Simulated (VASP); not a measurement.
# TiHgO3 (R-3c) in VASP: single point with r2SCAN

Aim: the single point of TiHgO3 with r2SCAN.

All numbers are computed with VASP 6.6.1; they aren't measurements. Logs are shortened: lines on timing, memory, paths and dates and some standing lists are left out, and cuts for length are marked.

### 1 The cell of the first run

Symmetry: R-3c, No. 167, trigonal system. The conventional cell has a = 5.352 Å, b = 5.352 Å, c = 13.539 Å, α = 90.00°, β = 90.00°, γ = 120.00°. O (site symmetry 2) has 2 Ti at 1.97 Å and 1 Hg at 2.22 Å within 2.6 Å. Within 2.6 Å of Ti (site symmetry -3) lie 6 O at 1.97 Å. Hg (site symmetry 32) has 9 O at 2.22 to 2.77 Å within 2.9 Å.

### 2 Single point, r2SCAN

POSCAR reads:

```
TiHgO3
1.0
    2.6761710000      4.6352630000      0.0000000000
   -2.6761710000      4.6352630000      0.0000000000
   -2.6761710000      1.5450840000      4.5129510000
O Ti Hg
6 2 2
Direct
    0.6650000000      0.0850000000      0.7500000000
    0.2500000000      0.9150000000      0.7500000000
    0.8350000000      0.5000000000      0.7500000000
    0.7500000000      0.0850000000      0.2500000000
    0.3350000000      0.9150000000      0.2500000000
    0.1650000000      0.5000000000      0.2500000000
    0.0000000000      0.0000000000      0.0000000000
    0.5000000000      0.0000000000      0.5000000000
    0.2500000000      0.5000000000      0.7500000000
    0.7500000000      0.5000000000      0.2500000000
```

INCAR.step1 reads:

```
PREC = Accurate ; ENCUT = 520
ISMEAR = 1 ; SIGMA = 0.0147
LREAL = F ; LASPH = T
NELM = 80 ; NBANDS = 53
GGA = PE ; ALGO = Normal
EDIFF = 1E-4 ; LWAVE = T
LCHARG = F
```

INCAR.step2 reads:

```
PREC = Accurate ; ENCUT = 520
EDIFF = 1E-6 ; ISMEAR = 1
SIGMA = 0.0147 ; LREAL = F
LASPH = T ; NELM = 80
ALGO = Normal ; ISIF = 2
LWAVE = F ; LCHARG = F
METAGGA = R2SCAN ; LMIXTAU = T
NBANDS = 53 ; ISTART = 1
```

KPOINTS reads:

```
regular mesh
0
Gamma
  7 7 7
```

Potentials or basis: VASP PAW PBE potentials, release 64 (O, Ti_sv, Hg).

Started as:

```
$ cat potpaw_PBE.64/O/POTCAR potpaw_PBE.64/Ti_sv/POTCAR potpaw_PBE.64/Hg/POTCAR > POTCAR
$ cp INCAR.step1 INCAR
$ mpirun -np 1 vasp_std > vasp.out
$ cp INCAR.step2 INCAR
$ mpirun -np 1 vasp_std > vasp.out
```

OUTCAR:

```text
PREC = Accurate
   ENCUT = 520
   EDIFF = 1E-6
   ISMEAR = 1
   LREAL = F
   LASPH = T
   NELM = 80
   ISIF = 2
   METAGGA = R2SCAN
   ISTART = 1

 ion  position               nearest neighbor table
   1  0.665  0.085  0.750-   7 1.97   8 1.97   9 2.22  10 2.77  10 2.77
   2  0.250  0.915  0.750-   7 1.97   8 1.97   9 2.22  10 2.77  10 2.77
   3  0.835  0.500  0.750-   8 1.97   7 1.97   9 2.22  10 2.77  10 2.77
   4  0.750  0.085  0.250-   7 1.97   8 1.97  10 2.22   9 2.77   9 2.77
   5  0.335  0.915  0.250-   7 1.97   8 1.97  10 2.22   9 2.77   9 2.77
   6  0.165  0.500  0.250-   8 1.97   7 1.97  10 2.22   9 2.77   9 2.77
   7  0.000  0.000  0.000-   1 1.97   5 1.97   4 1.97   2 1.97   3 1.97   6 1.97  10 3.29  10 3.29
                             9 3.29   9 3.29  10 3.29   9 3.29  10 3.38   9 3.38
   8  0.500  0.000  0.500-   1 1.97   5 1.97   6 1.97   3 1.97   4 1.97   2 1.97   9 3.29   9 3.29
                            10 3.29  10 3.29  10 3.29   9 3.29   9 3.38  10 3.38
   9  0.250  0.500  0.750-   2 2.22   3 2.22   1 2.22   4 2.77   6 2.77   6 2.77   4 2.77   5 2.77
                             5 2.77   7 3.29   8 3.29   7 3.29   8 3.29   7 3.29   8 3.29   8 3.38
  10  0.750  0.500  0.250-   4 2.22   6 2.22   5 2.22   3 2.77   2 2.77   2 2.77   3 2.77   1 2.77
                             1 2.77   8 3.29   7 3.29   7 3.29   8 3.29   7 3.29   8 3.29   7 3.38

  LATTYP: Found a trigonal (rhomboedric) cell.
 ALAT       =     5.4695431726
 COS(alpha) =     0.5211983849

  Lattice vectors:

 A1 = (   2.6761710000,   1.5450840000,   4.5129510000)
 A2 = (  -2.6761710000,   1.5450840000,   4.5129510000)
 A3 = (   0.0000000000,  -3.0901790000,   4.5129510000)

Analysis of symmetry for initial positions (statically):
=====================================================================
 Subroutine PRICEL returns:
 Original cell was already a primitive cell.

 Routine SETGRP: Setting up the symmetry group for a
 trigonal (rhombohedral) supercell.

 Subroutine GETGRP returns: Found 12 space group operations
 (whereof  6 operations were pure point group operations)
 out of a pool of 12 trial point group operations.

The static configuration has the point symmetry S_6 .
 The point group associated with its full space group is D_3d.

Analysis of symmetry for dynamics (positions and initial velocities):
=====================================================================
 Subroutine PRICEL returns:
 Original cell was already a primitive cell.

 Routine SETGRP: Setting up the symmetry group for a
 trigonal (rhombohedral) supercell.

 Subroutine GETGRP returns: Found 12 space group operations
[... 132 lines left out ...]
   NUPDOWN=      -1.0000    fix difference up-down
   EMIN   =  10.00;   EMAX   =-10.00  energy-range for DOS
   EFERMI =   0.00;   METHOD = LEGACY
   ISMEAR =     1;   SIGMA  =   0.01  broadening in eV -4-tet -1-fermi 0-gaus
   EFERMI_NEDOS =   21; number of points for ismear=-14 and -15
   IALGO  =     38    algorithm
   IMIX   =      4    mixing-type and parameters
     AMIX     =   0.40;   BMIX     =  1.00
     AMIX_MAG =   1.60;   BMIX_MAG =  1.00
  volume/ion in A,a.u.               =      11.20        75.56
  Fermi-wavevector in a.u.,A,eV,Ry     =   1.487562  2.811084 30.107512  2.212840
  Thomas-Fermi vector in A             =   2.600707
   LORBIT       =      0    0 simple, 1 ext, 2 COOP (PROOUT), +10 PAW based schemes
   METAGGA = R2SCAN    functional components
   LHFCALC =     F    Hartree Fock is set to
   AEXX    =    0.0000 exact exchange contribution
   IVDW    =     0    specifies the selected vdW correction
   LEPSILON=     F    determine dielectric tensor
   LRPA    =     F    only Hartree local field effects (RPA)
 non-spin polarized calculation
 Methfessel and Paxton  Order N= 1 SIGMA  =   0.01
  energy-cutoff  :      520.00
  volume of cell :      111.96
 maximum number of plane-waves:      3032
   NGX = 19   NGY = 19   NGZ = 21

 number of electron      84.0000021 magnetization

 Free energy of the ion-electron system (eV)
  ---------------------------------------------------
  ext. energy  EPLUGINS =         0.00000000
  ---------------------------------------------------
  free energy    TOTEN  =      -181.26685379 eV

  energy without entropy =     -181.26685379  energy(sigma->0) =     -181.26685379

 E-fermi :   3.9411     XC(G=0): -12.6013

 val. band max:        3.8263610876   @ k =   0.0000   0.0000   0.0000
 cond. band min:       5.7450850665   @ k =   0.0000   0.0000   0.0000
 fundamental gap:      1.9187239789
 Fermi energy:         3.9411438468

 k-point     1 :       0.0000    0.0000    0.0000
  band No.  band energies     occupation
      1     -55.2220      2.00000
      2     -55.2158      2.00000
      3     -30.4771      2.00000
      4     -30.4770      2.00000
      5     -30.4440      2.00000
      6     -30.4015      2.00000
[... 1333 lines left out ...]
     52       9.7460      0.00000
     53      10.4734      0.00000

 [... further k-points ...]

------------------------ aborting loop because EDIFF is reached ----------------------------------------

  FORCE on cell =-STRESS in cart. coord.  units (eV):
  Direction    XX          YY          ZZ          XY          YZ          ZX
  --------------------------------------------------------------------------------------
  -------------------------------------------------------------------------------------
  Total        4.4424514      4.4424492      3.5807581      0.0000000     -0.0000029     -0.0000000
  in kB       63.5703220     63.5702907     51.2397158      0.0000000     -0.0000416     -0.0000000
  external PRESSURE =      59.4601095 kB  Pullay stress =       0.0000000 kB

 VOLUME and BASIS-vectors are now :
 -----------------------------------------------------------------------------
  energy-cutoff  :      520.00
  volume of cell :      111.96
      direct lattice vectors                 reciprocal lattice vectors
     2.676171000  4.635263000  0.000000000     0.186834100  0.107868744  0.073861588
    -2.676171000  4.635263000  0.000000000    -0.186834100  0.107868744 -0.147722914
    -2.676171000  1.545084000  4.512951000     0.000000000  0.000000000  0.221584502

 POSITION                                       TOTAL-FORCE (eV/Angst)
 -----------------------------------------------------------------------------------
     -0.45495      4.63526      3.38471         0.139105     -0.000000      0.000000
     -3.78678      6.55889      3.38471        -0.069553      0.120469     -0.000000
     -1.11061      7.34689      3.38471        -0.069553     -0.120469      0.000000
      1.11061      4.25672      1.12824         0.069553     -0.120469     -0.000000
     -2.22122      6.18035      1.12824        -0.139105      0.000000      0.000000
     -1.56556      3.46872      1.12824         0.069553      0.120469      0.000000
      0.00000      0.00000      0.00000         0.000000     -0.000000      0.000000
      0.00000      3.09017      2.25648         0.000000     -0.000000      0.000000
     -2.67617      4.63526      3.38471         0.000000     -0.000000      0.000000
      0.00000      6.18035      1.12824         0.000000     -0.000000      0.000000
 -----------------------------------------------------------------------------------
    total drift:                                0.000000      0.000000      0.000000

  FREE ENERGIE OF THE ION-ELECTRON SYSTEM (eV)
  ---------------------------------------------------
  free  energy   TOTEN  =      -181.2668537878 eV

  energy  without entropy=     -181.2668537878  energy(sigma->0) =     -181.26685379
```

Run time: 14 min. Hardware: 1 thread of Intel Xeon Platinum 8488C (Sapphire Rapids), shared host; peak memory 0.41 GiB.

Results:

```
Free energy            : -181.2669 eV
Pressure               : 5.9 GPa
Largest force          : 0.139 eV/Å
Band gap on the k mesh : 1.92 eV
```

Forces on the atoms (eV/Å):
```
O    0.139  0.000  0.000
O   -0.070  0.120  0.000
O   -0.070 -0.120  0.000
O    0.070 -0.120  0.000
O   -0.139  0.000  0.000
O    0.070  0.120  0.000
Ti   0.000  0.000  0.000
Ti   0.000  0.000  0.000
Hg   0.000  0.000  0.000
Hg   0.000  0.000  0.000
```

Caveat: the cell stands under pressure; the PAW data sets were made with another functional, which shifts forces and pressure a little; spin-orbit coupling is left out, which moves the levels of the heavy elements.
